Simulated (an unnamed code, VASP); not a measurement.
# CoCuAs2: VASP beside the unnamed code

Wanted: the spread between two codes on one cell, functional and k mesh. The cell is invented: As first built, before any earlier steps moved the atoms: it takes the CoNiAs2 structure with some of its atoms replaced by other elements, volume scaled by an estimate. It may not be a known or stable phase. The cell comes out of the VASP series on this material, whose earlier steps may have relaxed, scaled or displaced it; both programs get it as it stands.

Main program and level: unnamed code; plane waves, with VASP 6.6.1 beside it; zone-centre phonons at PBE, DFT+U.

### Step 1. The starting structure

Symmetry: P-3m1, No. 164, trigonal system. Conventional cell: a = 3.778 Å, b = 3.778 Å, c = 5.003 Å, α = 90.00°, β = 90.00°, γ = 120.00°. As has 3 Co at 2.43 Å and 3 Cu at 2.61 Å nearest. Cu has 2 Co at 2.50 Å and 6 As at 2.61 Å nearest. Nearest to Co lie 6 As at 2.43 Å and 2 Cu at 2.50 Å. As first built, before any earlier steps moved the atoms: sites of the CoNiAs2 structure (space group 164) filled with other elements, volume scaled by an estimate. Farther neighbours are not listed.

### Step 2. VASP: zone-centre phonons, PBE, DFT+U

Second derivatives magnify differences that forces hide, and they need a tight electronic threshold.

Lines of VASP's logs that name or quote its potential files are left out.

Input file INCAR:

```
SYSTEM = CoCuAs2
PREC = Accurate
ENCUT = 400
EDIFF = 1E-08
NELM = 100
ISMEAR = 1
SIGMA = 0.2
LREAL = .FALSE.
ALGO = Normal
GGA = PE
NBANDS = 23
ISPIN = 2
MAGMOM = 0.086 0.086 0.004 -1.281
LDAU = .TRUE.
LDAUTYPE = 2
LDAUL = -1 2 2
LDAUU = 0 5 4.5
LDAUJ = 0 0 0
LDAUPRINT = 1
LASPH = .TRUE.
LMAXMIX = 4
LORBIT = 11
LWAVE = .FALSE.
LCHARG = .FALSE.
KPAR = 2
IBRION = 6
NFREE = 2
POTIM = 0.015
ISIF = 2
NSW = 1
```

Input file POSCAR:

```
CoCuAs2
1.0
    3.7784642109      0.0000000000      0.0000000000
   -1.8892321054      3.2722461159      0.0000000000
    0.0000000000      0.0000000000      5.0028693376
As Cu Co
2 1 1
Direct
    0.6666666700      0.3333333300      0.2864389183
    0.3333333300      0.6666666700      0.7135610817
    0.0000000000      0.0000000000      0.0000000000
    0.0000000000      0.0000000000      0.5000000000
```

Input file KPOINTS:

```
Automatic mesh
0
Gamma
12 12 8
0 0 0
```

PAW data sets: As, Cu and Co (PBE family, release 64).

On the command line:

```console
$ mpirun -np 2 vasp_std
```

Numbers of over 12 decimals in the logs are rounded to 6 here.

Output:

```text
[banner, memory and clock lines left out]
running    2 mpi-ranks, on    1 nodes
 distrk:  each k-point on    1 cores,    2 groups
 distr:  one band on    1 cores,    1 groups

 POSCAR found type information on POSCAR AsCuCo
 POSCAR found :  3 types and       4 ions
 LDA part: xc-table for (Slater+PW92), standard interpolation
 POSCAR, INCAR and KPOINTS ok, starting setup
 FFT: planning ... GRIDC
 FFT: planning ... GRID_SOFT
 FFT: planning ... GRID
 WAVECAR not read
 entering main loop
       N       E                     dE             d eps       ncg     rms          rms(c)
DAV:   1     0.178107360075E+03    0.17811E+03   -0.11179E+04 12204   0.126E+03
DAV:   2    -0.397537514955E+01   -0.18208E+03   -0.17176E+03 12255   0.273E+02
DAV:   3    -0.153894454703E+02   -0.11414E+02   -0.11028E+02 15276   0.863E+01
DAV:   4    -0.156832703465E+02   -0.29382E+00   -0.29326E+00 13285   0.132E+01
DAV:   5    -0.156929854484E+02   -0.97151E-02   -0.97131E-02 17504   0.263E+00    0.106E+01
DAV:   6    -0.165365148423E+02   -0.84353E+00   -0.12526E+01 13775   0.807E+01    0.116E+01
DAV:   7    -0.152242619686E+02    0.13123E+01   -0.82080E+00 14667   0.570E+01    0.597E+00
DAV:   8    -0.150337351439E+02    0.19053E+00   -0.17382E+00 14847   0.375E+01    0.223E+00
DAV:   9    -0.150865110233E+02   -0.52776E-01   -0.38804E-01 20902   0.121E+01    0.151E+00
DAV:  10    -0.151048813315E+02   -0.18370E-01   -0.48496E-02 18696   0.323E+00    0.105E+00
DAV:  11    -0.151263934423E+02   -0.21512E-01   -0.46132E-02 21389   0.327E+00    0.755E-01
DAV:  12    -0.151426629352E+02   -0.16269E-01   -0.74276E-02 21233   0.472E+00    0.507E-01
DAV:  13    -0.151448935955E+02   -0.22307E-02   -0.13714E-02 20230   0.134E+00    0.391E-01
DAV:  14    -0.151450081149E+02   -0.11452E-03   -0.52268E-03 20033   0.165E+00    0.189E-01
[...]
DAV:  22    -0.151449469195E+02    0.14411E-05   -0.24060E-04 21297   0.123E-01    0.478E-03
DAV:  23    -0.151449501551E+02   -0.32356E-05   -0.14485E-05 19240   0.282E-02    0.202E-03
DAV:  24    -0.151449510200E+02   -0.86491E-06   -0.98533E-07 17101   0.110E-02    0.793E-04
DAV:  25    -0.151449511123E+02   -0.92372E-07   -0.58619E-07 15335   0.586E-03    0.277E-04
DAV:  26    -0.151449510482E+02    0.64133E-07   -0.84706E-08 10957   0.328E-03    0.159E-04
DAV:  27    -0.151449510293E+02    0.18857E-07   -0.93584E-08  8692   0.207E-03    0.915E-05
DAV:  28    -0.151449510470E+02   -0.17619E-07   -0.93623E-09  7314   0.725E-04    0.420E-05
DAV:  29    -0.151449510550E+02   -0.80067E-08   -0.10988E-09  6264   0.370E-04
   1 F= -.15144951E+02 E0= -.15145619E+02  d E =0.200395E-02  mag=    -1.0364
[... from here on, the cycles between the ionic steps are left out ...]
   7 F= -.15144718E+02 E0= -.15145387E+02  d E =0.200548E-02  mag=    -1.0364
   8 F= -.15144099E+02 E0= -.15144767E+02  d E =0.200534E-02  mag=    -1.0367
   9 F= -.15144099E+02 E0= -.15144770E+02  d E =0.201133E-02  mag=    -1.0369
  10 F= -.15144029E+02 E0= -.15144696E+02  d E =0.200202E-02  mag=    -1.0362
  11 F= -.15144029E+02 E0= -.15144696E+02  d E =0.200057E-02  mag=    -1.0361
  12 F= -.15144014E+02 E0= -.15144683E+02  d E =0.200721E-02  mag=    -1.0369
 Finite differences progress:
  Degree of freedom:   6/  6
  Displacement:        1/  2
  Total:              11/ 12
 bond charge predicted
       N       E                     dE             d eps       ncg     rms          rms(c)
DAV:   1    -0.151330903143E+02    0.10924E-01   -0.37083E+00 12080   0.102E+01    0.640E-01
DAV:   2    -0.151434255742E+02   -0.10335E-01   -0.62617E-02 17544   0.233E+00    0.370E-01
DAV:   3    -0.151442608237E+02   -0.83525E-03   -0.38624E-03 17707   0.123E+00    0.216E-01
DAV:   4    -0.151440324478E+02    0.22838E-03   -0.15498E-03 16782   0.111E+00    0.126E-01
DAV:   5    -0.151440135389E+02    0.18909E-04   -0.42860E-04 19774   0.614E-01    0.428E-02
DAV:   6    -0.151440153880E+02   -0.18491E-05   -0.11477E-04 18389   0.340E-01    0.122E-02
DAV:   7    -0.151440144086E+02    0.97943E-06   -0.13210E-05 18165   0.851E-02    0.546E-03
DAV:   8    -0.151440142232E+02    0.18542E-06   -0.11573E-06 15797   0.101E-02    0.264E-03
DAV:   9    -0.151440142932E+02   -0.69995E-07   -0.23200E-07 17033   0.521E-03    0.789E-04
DAV:  10    -0.151440143032E+02   -0.10013E-07   -0.18244E-08  9447   0.194E-03    0.488E-04
DAV:  11    -0.151440143212E+02   -0.17995E-07   -0.20522E-08  7441   0.158E-03    0.318E-04
DAV:  12    -0.151440143371E+02   -0.15879E-07   -0.26771E-08  7621   0.134E-03    0.278E-04
DAV:  13    -0.151440143333E+02    0.37367E-08   -0.73132E-09  6801   0.734E-04
  13 F= -.15144014E+02 E0= -.15144684E+02  d E =0.200972E-02  mag=    -1.0370
 Finite differences progress:
  Degree of freedom:   6/  6
  Displacement:        2/  2
  Total:              12/ 12
```

Parts of OUTCAR (step 2):

```text
ion  position               nearest neighbor table
   1  0.667  0.333  0.286-   4 2.43   4 2.43   4 2.43   3 2.61   3 2.61   3 2.61
   2  0.333  0.667  0.714-   4 2.43   4 2.43   4 2.43   3 2.61   3 2.61   3 2.61
   3  0.000  0.000  0.000-   4 2.50   4 2.50   1 2.61   2 2.61   1 2.61   2 2.61   1 2.61   2 2.61

  LATTYP: Found a hexagonal cell.
 ALAT       =     3.7784642109
 C/A-ratio  =     1.3240483589

 Subroutine GETGRP returns: Found 12 space group operations
 (whereof 12 operations were pure point group operations)

The static configuration has the point symmetry D_3d.

 Found    131 irreducible k-points:

   k-points           NKPTS =    131   k-points in BZ     NKDIM =    131   number of bands    NBANDS=     23

   dimension x,y,z NGX =    28 NGY =   28 NGZ =   36
   dimension x,y,z NGXF=    56 NGYF=   56 NGZF=   72

   ENCUT  =  400.0 eV  29.40 Ry    5.42 a.u.   6.16  6.16  8.16*2*pi/ulx,y,z

   NELECT =      30.0000    total number of electrons

 k-points in reciprocal lattice and weights: Automatic mesh
   0.00000000  0.00000000  0.00000000       0.001
   0.08333333 -0.00000000  0.00000000       0.005
   0.16666667  0.00000000  0.00000000       0.005
   0.25000000  0.00000000  0.00000000       0.005
   0.33333333 -0.00000000  0.00000000       0.005
   0.41666667 -0.00000000  0.00000000       0.005
   0.50000000  0.00000000  0.00000000       0.003
   0.08333333  0.08333333  0.00000000       0.005
   0.16666667  0.08333333  0.00000000       0.010
[...]
20      12.8282      0.00000
    ...

 k-point     4 :       0.2500    0.0000    0.0000
  band No.  band energies     occupation
    ...
     11       3.7623      1.00000
     12       3.9188      1.00000
     13       4.4782      1.00000
     14       5.1521      1.00000
     15       5.6649      1.00000
     16       6.9534      0.03228
     17       8.9908     -0.00000
     18       9.7343     -0.00000
     19      11.6287      0.00000
     20      12.9130      0.00000
    ...

 k-point     5 :       0.3333   -0.0000    0.0000
  band No.  band energies     occupation
    ...
     12       3.9142      1.00000
     13       4.1344      1.00000
     14       4.9111      1.00000
     15       5.0200      1.00000
     16       6.1711      1.00003
     17       8.2874     -0.00000
     18       9.9129     -0.00000
     19      11.2521      0.00000
     20      12.8264      0.00000
     21      13.2095      0.00000
    ...

 k-point     6 :       0.4167   -0.0000    0.0000
  band No.  band energies     occupation
    ...
     12       3.9377      1.00000
     13       4.0388      1.00000
     14       4.4734      1.00000
     15       4.5500      1.00000
     16       5.4125      1.00000
     17       7.7176     -0.00000
     18      10.0044     -0.00000
     19      11.0219      0.00000
     20      12.5263      0.00000
     21      13.0904      0.00000
    ...

  Total       -0.0111556     -0.0111556      0.1306769     -0.0000000      0.0000000     -0.0000000
  in kB       -0.2889500     -0.2889500      3.3847681     -0.0000000      0.0000000     -0.0000000
  external PRESSURE =       0.9356227 kB  Pullay stress =       0.0000000 kB

  energy-cutoff  :      400.00
  volume of cell :       61.86
      direct lattice vectors                 reciprocal lattice vectors
     3.778464211  0.000000000  0.000000000     0.264657793  0.152800242  0.000000000
    -1.889232105  3.272246116  0.000000000     0.000000000  0.305600485  0.000000000
     0.000000000  0.000000000  5.002869338     0.000000000  0.000000000  0.199885292

 POSITION                                       TOTAL-FORCE (eV/Angst)
 -----------------------------------------------------------------------------------
      1.88923      1.09075      1.43302        -0.000000     -0.000000     -0.066365
     -0.00000      2.18150      3.56985        -0.000000      0.000000      0.030919
      0.00000      0.00000      0.00000         0.000000     -0.000000     -0.089507
      0.00000      0.00000      2.48643         0.000000     -0.000000      0.124953
 -----------------------------------------------------------------------------------
    total drift:                                0.000000     -0.000000      0.000266

  FREE ENERGIE OF THE ION-ELECTRON SYSTEM (eV)
  ---------------------------------------------------
  free  energy   TOTEN  =       -15.1440143333 eV

  energy  without entropy=      -15.1460240524  energy(sigma->0) =      -15.14468424

 Eigenvectors and eigenvalues of the dynamical matrix
 ----------------------------------------------------

   1 f  =    7.476583 THz    46.976758 2PiTHz  249.391974 cm-1    30.920650 meV
             X         Y         Z           dx          dy          dz
      1.889232  1.090749  1.433016    -0.000000   -0.000000   -0.027509
     -0.000000  2.181497  3.569853    -0.000000   -0.000000   -0.027509
      0.000000  0.000000  0.000000     0.000000    0.000000   -0.661344
      0.000000  0.000000  2.501435     0.000000    0.000000    0.749073

   2 f  =    7.298787 THz    45.859633 2PiTHz  243.461336 cm-1    30.185345 meV
             X         Y         Z           dx          dy          dz
      1.889232  1.090749  1.433016     0.000087    0.424311   -0.000000
     -0.000000  2.181497  3.569853     0.000087    0.424311    0.000000
      0.000000  0.000000  0.000000    -0.000034   -0.167978   -0.000000
      0.000000  0.000000  2.501435    -0.000160   -0.782115    0.000000

   3 f  =    7.298787 THz    45.859631 2PiTHz  243.461327 cm-1    30.185344 meV
             X         Y         Z           dx          dy          dz
      1.889232  1.090749  1.433016     0.424311   -0.000087    0.000000
     -0.000000  2.181497  3.569853     0.424311   -0.000087   -0.000000
      0.000000  0.000000  0.000000    -0.167978    0.000034   -0.000000
      0.000000  0.000000  2.501435    -0.782115    0.000160    0.000000

   4 f  =    3.968813 THz    24.936790 2PiTHz  132.385363 cm-1    16.413686 meV
             X         Y         Z           dx          dy          dz
      1.889232  1.090749  1.433016     0.000000    0.000000   -0.707107
     -0.000000  2.181497  3.569853     0.000000    0.000000    0.707107
      0.000000  0.000000  0.000000     0.000000   -0.000000    0.000000
      0.000000  0.000000  2.501435     0.000000    0.000000   -0.000000

   5 f  =    3.772544 THz    23.703592 2PiTHz  125.838517 cm-1    15.601981 meV
             X         Y         Z           dx          dy          dz
      1.889232  1.090749  1.433016     0.000000    0.000000    0.472735
     -0.000000  2.181497  3.569853     0.000000    0.000000    0.472735
      0.000000  0.000000  0.000000    -0.000000   -0.000000   -0.574370
      0.000000  0.000000  2.501435     0.000000    0.000000   -0.472380

   6 f  =    2.925470 THz    18.381272 2PiTHz   97.583186 cm-1    12.098768 meV
             X         Y         Z           dx          dy          dz
      1.889232  1.090749  1.433016    -0.000043   -0.208748    0.000000
     -0.000000  2.181497  3.569853    -0.000043   -0.208748    0.000000
      0.000000  0.000000  0.000000     0.000177    0.862191   -0.000000
      0.000000  0.000000  2.501435    -0.000084   -0.411675    0.000000

   7 f  =    2.925470 THz    18.381271 2PiTHz   97.583183 cm-1    12.098767 meV
             X         Y         Z           dx          dy          dz
      1.889232  1.090749  1.433016    -0.208748    0.000043    0.000000
     -0.000000  2.181497  3.569853    -0.208748    0.000043   -0.000000
      0.000000  0.000000  0.000000     0.862191   -0.000177   -0.000000
      0.000000  0.000000  2.501435    -0.411675    0.000084   -0.000000

   8 f  =    2.283647 THz    14.348574 2PiTHz   76.174250 cm-1     9.444399 meV
             X         Y         Z           dx          dy          dz
      1.889232  1.090749  1.433016     0.000145    0.707107    0.000000
     -0.000000  2.181497  3.569853    -0.000145   -0.707107   -0.000000
      0.000000  0.000000  0.000000    -0.000000   -0.000000    0.000000
      0.000000  0.000000  2.501435     0.000000    0.000000    0.000000

   9 f  =    2.283646 THz    14.348574 2PiTHz   76.174247 cm-1     9.444399 meV
             X         Y         Z           dx          dy          dz
      1.889232  1.090749  1.433016     0.707107   -0.000145    0.000000
     -0.000000  2.181497  3.569853    -0.707107    0.000145   -0.000000
      0.000000  0.000000  0.000000     0.000000    0.000000   -0.000000
      0.000000  0.000000  2.501435    -0.000000   -0.000000   -0.000000

  10 f/i=    0.004965 THz     0.031197 2PiTHz    0.165617 cm-1     0.020534 meV
             X         Y         Z           dx          dy          dz
      1.889232  1.090749  1.433016    -0.000000    0.000000   -0.525133
     -0.000000  2.181497  3.569853    -0.000000    0.000000   -0.525133
      0.000000  0.000000  0.000000    -0.000000    0.000000   -0.482414
      0.000000  0.000000  2.501435    -0.000000    0.000000   -0.464486

  11 f/i=    0.017570 THz     0.110397 2PiTHz    0.586081 cm-1     0.072665 meV
             X         Y         Z           dx          dy          dz
      1.889232  1.090749  1.433016     0.525723   -0.000192   -0.000000
     -0.000000  2.181497  3.569853     0.525723   -0.000192   -0.000000
      0.000000  0.000000  0.000000     0.477923   -0.000174   -0.000000
      0.000000  0.000000  2.501435     0.467783   -0.000170   -0.000000

  12 f/i=    0.017570 THz     0.110397 2PiTHz    0.586081 cm-1     0.072665 meV
             X         Y         Z           dx          dy          dz
      1.889232  1.090749  1.433016    -0.000192   -0.525723   -0.000000
     -0.000000  2.181497  3.569853    -0.000192   -0.525723   -0.000000
      0.000000  0.000000  0.000000    -0.000174   -0.477923   -0.000000
      0.000000  0.000000  2.501435    -0.000170   -0.467783   -0.000000

 ELASTIC MODULI CONTR FROM IONIC RELAXATION (kBar)
 Direction    XX          YY          ZZ          XY          YZ          ZX
 --------------------------------------------------------------------------------
 XX         -56.7699    -29.4749     -0.5172     -0.0000    -89.3250     -0.0000
 YY         -29.4749    -56.7699     -0.5172     -0.0000     89.3250      0.0000
 ZZ          -0.5172     -0.5172     -0.0062     -0.0000      0.0000      0.0000
 XY          -0.0000     -0.0000     -0.0000    -13.6475      0.0000    -89.3322
 YZ         -89.3250     89.3250      0.0000      0.0000   -584.6455     -0.0000
 ZX          -0.0000      0.0000      0.0000    -89.3322     -0.0000   -584.7399
 --------------------------------------------------------------------------------

 total charge
# of ion       s       p       d       tot
------------------------------------------
    1        1.252   1.412   0.059   2.723
    2        1.252   1.412   0.059   2.723
    3        0.390   0.339   9.348  10.077
    4        0.431   0.508   7.524   8.463
--------------------------------------------------
tot          3.325   3.672  16.989  23.986

 magnetization (x)
# of ion       s       p       d       tot
------------------------------------------
    1       -0.008   0.087   0.001   0.080
    2       -0.008   0.087   0.001   0.080
    3        0.002   0.021  -0.019   0.004
    4       -0.007  -0.014  -1.322  -1.343
--------------------------------------------------
tot         -0.020   0.180  -1.339  -1.178
```

The cell holds one magnetic atom, so no antiferromagnetic order fits into it. A U on the itinerant d states of such a compound is hard to justify; it moves the bands at the Fermi level.

(Part 1 of 2 ends here.)

[Lines on the potential files, build, host, timing and source positions are cut from VASP's logs without a mark.]

[Logs are printed without paths, hosts, clocks, repeated set-up lines and the standing remarks that a program may print on its own settings, such as how far it seeks lower states.]

[Hosts, paths, dates, database ids (printed as entryN), source tags and the programs' standing remarks are cut or masked in the printed files.]
